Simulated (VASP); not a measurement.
# TaO3 (Pm-3m) in VASP: a series of runs

The runs below take TaO3 through single point, with PBEsol.

All numbers are computed with VASP 6.6.1; they aren't measurements. Logs are shortened: lines on timing, memory, paths and dates and some standing lists are left out, and cuts for length are marked.

## (1) The cell of the first run

Symmetry: Pm-3m, No. 221, cubic system. The conventional cell has a = 3.843 Å, b = 3.843 Å, c = 3.843 Å, α = 90.00°, β = 90.00°, γ = 90.00°. Ta (site symmetry m-3m) has 6 O at 1.92 Å within 2.5 Å. Within 2.5 Å of O (site symmetry 4/mmm) lie 2 Ta at 1.92 Å.

## (2) Single point, PBEsol, collinear spin, ferromagnetic start (14.19 Å³/atom)

File INCAR:

```
ALGO = Normal ; EDIFF = 1E-6
ENCUT = 520 ; GGA = PS
ISIF = 2 ; ISMEAR = 0
ISPIN = 2 ; LASPH = T
LCHARG = F ; LMAXMIX = 4
LORBIT = 11 ; LREAL = F
LWAVE = F ; MAGMOM = 0 0.2 0.2 0.2
NBANDS = 26 ; NELM = 150
PREC = Accurate ; SIGMA = 0.1
```

File KPOINTS:

```
k-points
0
Gamma
  10 10 10
```

File POSCAR:

```
TaO3
1.0
    3.8431565408      0.0000000000      0.0000000000
    0.0000000000      3.8431565408      0.0000000000
    0.0000000000      0.0000000000      3.8431565408
Ta O
1 3
Direct
    0.5000000000      0.5000000000      0.5000000000
    0.0000000000      0.5000000000      0.5000000000
    0.5000000000      0.5000000000      0.0000000000
    0.5000000000      0.0000000000      0.5000000000
```

Potentials or basis: VASP PAW PBE potentials, release 64 (Ta_pv, O).

Launch:

```
$ cat potpaw_PBE.64/Ta_pv/POTCAR potpaw_PBE.64/O/POTCAR > POTCAR
$ mpirun -np 1 vasp_std > vasp.out
```

OUTCAR:

```text
EDIFF = 1E-6
   ENCUT = 520
   GGA = PS
   ISIF = 2
   ISMEAR = 0
   ISPIN = 2
   LASPH = T
   LORBIT = 11
   LREAL = F
   NELM = 150
   PREC = Accurate

 ion  position               nearest neighbor table
   1  0.500  0.500  0.500-   2 1.92   3 1.92   4 1.92   3 1.92   4 1.92   2 1.92
   2  0.000  0.500  0.500-   1 1.92   1 1.92
   3  0.500  0.500  0.000-   1 1.92   1 1.92
   4  0.500  0.000  0.500-   1 1.92   1 1.92

  LATTYP: Found a simple cubic cell.
 ALAT       =     3.8431565408

  Lattice vectors:

 A1 = (   3.8431565408,   0.0000000000,   0.0000000000)
 A2 = (   0.0000000000,   3.8431565408,   0.0000000000)
 A3 = (   0.0000000000,   0.0000000000,   3.8431565408)

Analysis of symmetry for initial positions (statically):
=====================================================================
 Subroutine PRICEL returns:
 Original cell was already a primitive cell.

 Routine SETGRP: Setting up the symmetry group for a
 simple cubic supercell.

 Subroutine GETGRP returns: Found 48 space group operations
 (whereof 48 operations were pure point group operations)
 out of a pool of 48 trial point group operations.

The static configuration has the point symmetry O_h .

Analysis of symmetry for dynamics (positions and initial velocities):
=====================================================================
 Subroutine PRICEL returns:
 Original cell was already a primitive cell.

 Routine SETGRP: Setting up the symmetry group for a
 simple cubic supercell.

 Subroutine GETGRP returns: Found 48 space group operations
 (whereof 48 operations were pure point group operations)
 out of a pool of 48 trial point group operations.

The dynamic configuration has the point symmetry O_h .

Analysis of structural, dynamic, and magnetic symmetry:
=====================================================================
 Subroutine PRICEL returns:
 Original cell was already a primitive cell.

 Routine SETGRP: Setting up the symmetry group for a
 simple cubic supercell.

 Subroutine GETGRP returns: Found 48 space group operations
 (whereof 48 operations were pure point group operations)
 out of a pool of 48 trial point group operations.

The overall configuration has the point symmetry O_h .

 Subroutine INISYM returns: Found 48 space group operations
 (whereof 48 operations are pure point group operations),
 and found     1 'primitive' translations

----------------------------------------------------------------------------------------

                                     Primitive cell

  volume of cell :      56.7629

  direct lattice vectors                    reciprocal lattice vectors
     3.843156541  0.000000000  0.000000000     0.260202776  0.000000000  0.000000000
     0.000000000  3.843156541  0.000000000     0.000000000  0.260202776  0.000000000
     0.000000000  0.000000000  3.843156541     0.000000000  0.000000000  0.260202776

  length of vectors
     3.843156541  3.843156541  3.843156541     0.260202776  0.260202776  0.260202776

  position of ions in fractional coordinates (direct lattice)
     0.500000000  0.500000000  0.500000000
     0.000000000  0.500000000  0.500000000
     0.500000000  0.500000000  0.000000000
     0.500000000  0.000000000  0.500000000

  ion indices of the primitive-cell ions
   primitive index   ion index
                 1           1
                 2           2
                 3           3
                 4           4

----------------------------------------------------------------------------------------

 KPOINTS: k-points

Automatic generation of k-mesh.
 Grid dimensions read from file:
 generate k-points for:   10   10   10

 Generating k-lattice:

  Cartesian coordinates                     Fractional coordinates (reciprocal lattice)
     0.026020278  0.000000000  0.000000000     0.100000000  0.000000000  0.000000000
     0.000000000  0.026020278  0.000000000     0.000000000  0.100000000  0.000000000
     0.000000000  0.000000000  0.026020278     0.000000000  0.000000000  0.100000000

  Length of vectors
     0.026020278  0.026020278  0.026020278

  Shift w.r.t. Gamma in fractional coordinates (k-lattice)
     0.000000000  0.000000000  0.000000000

 Subroutine IBZKPT returns following result:
 ===========================================

 Found     56 irreducible k-points:

 Following reciprocal coordinates:
            Coordinates               Weight
  0.000000  0.000000  0.000000      1.000000
  0.100000  0.000000  0.000000      6.000000
  0.200000  0.000000  0.000000      6.000000
  0.300000  0.000000  0.000000      6.000000
  0.400000  0.000000  0.000000      6.000000
  0.500000  0.000000  0.000000      3.000000
[... 16 lines left out ...]
  0.200000  0.100000  0.100000     24.000000
  0.300000  0.100000  0.100000     24.000000
 [... further k-points ...]
   k-points           NKPTS =     56   k-points in BZ     NKDIM =     56   number of bands    NBANDS=     26
   number of dos      NEDOS =    301   number of ions     NIONS =      4
   total plane-waves  NPLWV =  27000
   dimension x,y,z NGX =    30 NGY =   30 NGZ =   30
   dimension x,y,z NGXF=    60 NGYF=   60 NGZF=   60
   ions per type =               1   3
   NGX,Y,Z   is equivalent  to a cutoff of  12.98, 12.98, 12.98 a.u.
   NGXF,Y,Z  is equivalent  to a cutoff of  25.95, 25.95, 25.95 a.u.
 SYSTEM =  unknown system
   PREC   = accura    normal or accurate (medium, high low for compatibility)
   ISTART =      0    job   : 0-new  1-cont  2-samecut
   ICHARG =      2    charge: 1-file 2-atom 10-const
   ISPIN  =      2    spin polarized calculation?
   LNONCOLLINEAR =      F non collinear calculations
   LSORBIT =      F    spin-orbit coupling
   LASPH  =      T    aspherical Exc in radial PAW
   ENCUT  =  520.0 eV  38.22 Ry    6.18 a.u.   7.15  7.15  7.15*2*pi/ulx,y,z
   NELM   =    150;   NELMIN=  2; NELMDL= -5     # of ELM steps
   EDIFF  = 0.1E-05   stopping-criterion for ELM
   LREAL  =      F    real-space projection
   EDIFFG = 0.1E-04   stopping-criterion for IOM
   NSW    =      0    number of steps for IOM
   IBRION =     -1    ionic relax: 0-MD 1-quasi-New 2-CG
   NFREE  =      0    steps in history (QN), initial steepest desc. (CG)
   ISIF   =      2    stress and relaxation
   ISYM   =      2    0-nonsym 1-usesym 2-fastsym
   POTIM  = 0.5000    time-step for ionic-motion
   TEBEG  =    0.0;   TEEND  =   0.0 temperature during run
   PSTRESS=    0.0 pullay stress
   NELECT =      29.0000    total number of electrons
   NUPDOWN=      -1.0000    fix difference up-down
   EMIN   =  10.00;   EMAX   =-10.00  energy-range for DOS
   EFERMI =   0.00;   METHOD = LEGACY
   ISMEAR =     0;   SIGMA  =   0.10  broadening in eV -4-tet -1-fermi 0-gaus
   EFERMI_NEDOS =   21; number of points for ismear=-14 and -15
   IALGO  =     38    algorithm
   IMIX   =      4    mixing-type and parameters
     AMIX     =   0.40;   BMIX     =  1.00
     AMIX_MAG =   1.60;   BMIX_MAG =  1.00
  volume/ion in A,a.u.               =      14.19        95.76
  Fermi-wavevector in a.u.,A,eV,Ry     =   1.308738  2.473156 23.303997  1.712795
  Thomas-Fermi vector in A             =   2.439385
   LORBIT       =     11    0 simple, 1 ext, 2 COOP (PROOUT), +10 PAW based schemes
   GGA     = PS    functional components
   LHFCALC =     F    Hartree Fock is set to
   AEXX    =    0.0000 exact exchange contribution
   IVDW    =     0    specifies the selected vdW correction
   LEPSILON=     F    determine dielectric tensor
   LRPA    =     F    only Hartree local field effects (RPA)
 spin polarized calculation
 Gauss-broadening in eV      SIGMA  =   0.10
  energy-cutoff  :      520.00
  volume of cell :       56.76
 maximum number of plane-waves:      1568
 NGX is ok and might be reduce to    30
   NGX = 15   NGY = 15   NGZ = 15

 number of electron      29.0000024 magnetization       0.4417123

 Free energy of the ion-electron system (eV)
  ---------------------------------------------------
  ext. energy  EPLUGINS =         0.00000000
  ---------------------------------------------------
  free energy    TOTEN  =       -36.99397507 eV

  energy without entropy =      -36.98506450  energy(sigma->0) =      -36.98951978

 E-fermi :  -0.5405     XC(G=0):  -9.6884

 val. band max:       -0.5621327806   @ k =   0.5000   0.3000   0.3000
 cond. band min:      -0.5205528041   @ k =   0.4000   0.3000   0.3000
 fundamental gap:      0.0415799765
 Fermi energy:        -0.5404632321

 spin component 1

 k-point     1 :       0.0000    0.0000    0.0000
  band No.  band energies     occupation
      1     -33.7037      1.00000
      2     -33.7037      1.00000
      3     -33.7037      1.00000
      4     -18.2066      1.00000
      5     -17.4682      1.00000
      6     -17.4682      1.00000
[... 18 lines left out ...]
     25      15.4391      0.00000
     26      16.4773      0.00000
[... 644 lines left out ...]
      4     -17.8353      1.00000
      5     -17.3426      1.00000
      6     -16.7032      1.00000
[... 18 lines left out ...]
     25      15.1334      0.00000
     26      16.9000      0.00000

 [... further k-points ...]

 spin component 2

 k-point     1 :       0.0000    0.0000    0.0000
  band No.  band energies     occupation
      1     -33.7263      1.00000
      2     -33.7263      1.00000
      3     -33.7263      1.00000
      4     -17.9839      1.00000
      5     -17.2338      1.00000
      6     -17.2338      1.00000
[... 18 lines left out ...]
     25      15.4611      0.00000
     26      16.5710      0.00000
[... 644 lines left out ...]
      4     -17.6082      1.00000
      5     -17.1072      1.00000
      6     -16.4637      1.00000
[... 18 lines left out ...]
     25      15.1808      0.00000
     26      16.9352      0.00000

 [... further k-points ...]

------------------------ aborting loop because EDIFF is reached ----------------------------------------

  FORCE on cell =-STRESS in cart. coord.  units (eV):
  Direction    XX          YY          ZZ          XY          YZ          ZX
  --------------------------------------------------------------------------------------
  -------------------------------------------------------------------------------------
  Total        5.2580857      5.2580857      5.2580857      0.0000000     -0.0000000      0.0000000
  in kB      148.4137102    148.4137102    148.4137102      0.0000000     -0.0000000      0.0000000
  external PRESSURE =     148.4137102 kB  Pullay stress =       0.0000000 kB

 VOLUME and BASIS-vectors are now :
 -----------------------------------------------------------------------------
  energy-cutoff  :      520.00
  volume of cell :       56.76
      direct lattice vectors                 reciprocal lattice vectors
     3.843156541  0.000000000  0.000000000     0.260202776  0.000000000  0.000000000
     0.000000000  3.843156541  0.000000000     0.000000000  0.260202776  0.000000000
     0.000000000  0.000000000  3.843156541     0.000000000  0.000000000  0.260202776

 POSITION                                       TOTAL-FORCE (eV/Angst)
 -----------------------------------------------------------------------------------
      1.92158      1.92158      1.92158         0.000000      0.000000      0.000000
      0.00000      1.92158      1.92158         0.000000      0.000000      0.000000
      1.92158      1.92158      0.00000         0.000000      0.000000      0.000000
      1.92158      0.00000      1.92158         0.000000      0.000000      0.000000
 -----------------------------------------------------------------------------------
    total drift:                                0.000000      0.000000     -0.000000

  FREE ENERGIE OF THE ION-ELECTRON SYSTEM (eV)
  ---------------------------------------------------
  free  energy   TOTEN  =       -36.9939750659 eV

  energy  without entropy=      -36.9850645016  energy(sigma->0) =      -36.98951978

 total charge

# of ion       s       p       d       tot
------------------------------------------
    1        0.387   6.452   2.217   9.056
    2        1.580   3.457   0.000   5.038
    3        1.580   3.457   0.000   5.038
    4        1.580   3.457   0.000   5.038
--------------------------------------------------
tot          5.128  16.824   2.217  24.169

 magnetization (x)

# of ion       s       p       d       tot
------------------------------------------
    1       -0.002  -0.003  -0.037  -0.042
    2        0.002   0.134   0.000   0.136
    3        0.002   0.134   0.000   0.136
    4        0.002   0.134   0.000   0.136
--------------------------------------------------
tot          0.003   0.400  -0.037   0.367
```

Wall time 3.8 min (1 thread of Intel Xeon 8259CL, shared host); peak memory 0.27 GiB.

Results:

* Free energy: -36.9940 eV
* Pressure: 14.8 GPa
* Net moment: 0.44 μB per cell
* Site moments: Ta -0.04; O +0.14 μB
* Valence electrons inside the program's atomic spheres: Ta 9.06; O 5.04

Levels at points of the mesh, in eV from the Fermi level:
Spin up:
| k point | band 11 | band 12 | band 13 | band 14 | band 15 | band 16 | band 17 | band 18 | band 19 | band 20 |
| --- | --- | --- | --- | --- | --- | --- | --- | --- | --- | --- |
| (0.00, 0.00, 0.00) | -0.85 | -0.85 | -0.42 | -0.42 | -0.42 | 3.23 | 3.23 | 3.23 | 7.09 | 8.55 |
| (0.50, 0.00, 0.00) | -1.77 | -1.77 | -1.13 | -0.52 | -0.52 | 3.31 | 6.20 | 6.20 | 8.58 | 9.86 |
| (0.50, 0.50, 0.00) | -2.55 | -1.53 | -1.53 | -1.13 | 0.23 | 6.26 | 6.26 | 7.90 | 9.80 | 11.08 |
| (0.50, 0.50, 0.50) | -4.45 | -4.45 | 0.24 | 0.24 | 0.24 | 7.94 | 7.94 | 7.94 | 9.53 | 14.54 |
Spin down:
```csv
k point,band 10,band 11,band 12,band 13,band 14,band 15,band 16,band 17,band 18,band 19
"(0.00, 0.00, 0.00)",-0.55,-0.55,-0.55,-0.22,-0.22,-0.22,3.20,3.20,3.20,7.14
"(0.50, 0.00, 0.00)",-1.77,-1.58,-1.58,-0.84,-0.30,-0.30,3.27,6.29,6.29,8.61
"(0.50, 0.50, 0.00)",-2.34,-2.34,-1.25,-1.25,-1.01,0.56,6.34,6.34,7.98,9.84
"(0.50, 0.50, 0.50)",-4.27,-4.27,-4.27,0.58,0.58,0.58,8.01,8.01,8.01,9.55
```

Caveat: the cell stands under pressure; a moment this small can come from the mesh or the smearing; the PAW data sets were made with another functional, which shifts forces and pressure a little; spin-orbit coupling is left out, which moves the levels of the heavy elements.

## (3) Single point, PBEsol, collinear spin, ferromagnetic start (14.64 Å³/atom)

This run uses another cell than the first one, of 14.64 Å³/atom.

File INCAR:

```
SYSTEM = TaO3
PREC = Accurate
ENCUT = 520
EDIFF = 1E-6
ISMEAR = 0
SIGMA = 0.1
LREAL = .False.
LASPH = .True.
NELM = 150
ALGO = Normal
ISIF = 2
LWAVE = .False.
LCHARG = .True.
ISPIN = 2
MAGMOM = 0 0.2 0.2 0.2
LORBIT = 11
LMAXMIX = 4
GGA = PS
LELF = .True.
LVHAR = .True.
NBANDS = 26
```

File KPOINTS:

```
regular mesh
0
Gamma
  10 10 10
  0 0 0
```

File POSCAR:

```
TaO3
1.0
    3.8836137932      0.0000000000      0.0000000000
    0.0000000000      3.8836137932      0.0000000000
    0.0000000000      0.0000000000      3.8836137932
Ta O
1 3
Direct
    0.5000000000      0.5000000000      0.5000000000
    0.0000000000      0.5000000000      0.5000000000
    0.5000000000      0.5000000000      0.0000000000
    0.5000000000      0.0000000000      0.5000000000
```

Potentials or basis: VASP PAW PBE potentials, release 64 (Ta_pv, O).

Launch:

```
$ cat potpaw_PBE.64/Ta_pv/POTCAR potpaw_PBE.64/O/POTCAR > POTCAR
$ mpirun -np 1 vasp_std > vasp.out
```

OUTCAR:

```text
SYSTEM = TaO3
   PREC = Accurate
   ENCUT = 520
   EDIFF = 1E-6
   ISMEAR = 0
   LREAL = .False.
   LASPH = .True.
   NELM = 150
   ISIF = 2
   ISPIN = 2
   LORBIT = 11
   GGA = PS

 ion  position               nearest neighbor table
   1  0.500  0.500  0.500-   2 1.94   3 1.94   4 1.94   3 1.94   4 1.94   2 1.94
   2  0.000  0.500  0.500-   1 1.94   1 1.94
   3  0.500  0.500  0.000-   1 1.94   1 1.94
   4  0.500  0.000  0.500-   1 1.94   1 1.94

  LATTYP: Found a simple cubic cell.
 ALAT       =     3.8836137932

  Lattice vectors:

 A1 = (   3.8836137932,   0.0000000000,   0.0000000000)
 A2 = (   0.0000000000,   3.8836137932,   0.0000000000)
 A3 = (   0.0000000000,   0.0000000000,   3.8836137932)

Analysis of symmetry for initial positions (statically):
=====================================================================
 Subroutine PRICEL returns:
 Original cell was already a primitive cell.

 Routine SETGRP: Setting up the symmetry group for a
 simple cubic supercell.

 Subroutine GETGRP returns: Found 48 space group operations
 (whereof 48 operations were pure point group operations)
 out of a pool of 48 trial point group operations.

[... 1593 lines left out ...]
  -------------------------------------------------------------------------------------
  Total        2.5967566      2.5967566      2.5967566      0.0000000     -0.0000000      0.0000000
  in kB       71.0286760     71.0286760     71.0286760      0.0000000     -0.0000000      0.0000000
  external PRESSURE =      71.0286760 kB  Pullay stress =       0.0000000 kB

 VOLUME and BASIS-vectors are now :
 -----------------------------------------------------------------------------
  energy-cutoff  :      520.00
  volume of cell :       58.57
      direct lattice vectors                 reciprocal lattice vectors
     3.883613793  0.000000000  0.000000000     0.257492133  0.000000000  0.000000000
     0.000000000  3.883613793  0.000000000     0.000000000  0.257492133  0.000000000
     0.000000000  0.000000000  3.883613793     0.000000000  0.000000000  0.257492133

 POSITION                                       TOTAL-FORCE (eV/Angst)
 -----------------------------------------------------------------------------------
      1.94181      1.94181      1.94181         0.000000      0.000000      0.000000
      0.00000      1.94181      1.94181         0.000000      0.000000      0.000000
      1.94181      1.94181      0.00000         0.000000      0.000000      0.000000
      1.94181      0.00000      1.94181         0.000000      0.000000      0.000000
 -----------------------------------------------------------------------------------
    total drift:                                0.000000      0.000000     -0.000000

  FREE ENERGIE OF THE ION-ELECTRON SYSTEM (eV)
  ---------------------------------------------------
  free  energy   TOTEN  =       -37.1190591403 eV

  energy  without entropy=      -37.1096223079  energy(sigma->0) =      -37.11434072

 total charge

# of ion       s       p       d       tot
------------------------------------------
    1        0.373   6.420   2.159   8.952
    2        1.578   3.440   0.000   5.018
    3        1.578   3.440   0.000   5.018
    4        1.578   3.440   0.000   5.018
--------------------------------------------------
tot          5.106  16.741   2.159  24.006

 magnetization (x)

# of ion       s       p       d       tot
------------------------------------------
    1       -0.002  -0.003  -0.042  -0.047
    2        0.002   0.147   0.000   0.149
    3        0.002   0.147   0.000   0.149
    4        0.002   0.147   0.000   0.149
--------------------------------------------------
tot          0.004   0.438  -0.042   0.400
```

It took 4.4 min on 1 thread of Intel Xeon 8259CL, shared host; peak memory 0.27 GiB.

What came out:

- Free energy: -37.1191 eV
- Pressure: 7.1 GPa
- Net moment: 0.48 μB per cell
- Site moments: Ta -0.05; O +0.15 μB
- Valence electrons inside the program's atomic spheres: Ta 8.95; O 5.02

Caveat: the cell stands under pressure; a moment this small can come from the mesh or the smearing; the PAW data sets were made with another functional, which shifts forces and pressure a little; spin-orbit coupling is left out, which moves the levels of the heavy elements.

(Continued in part 2 of 2.)
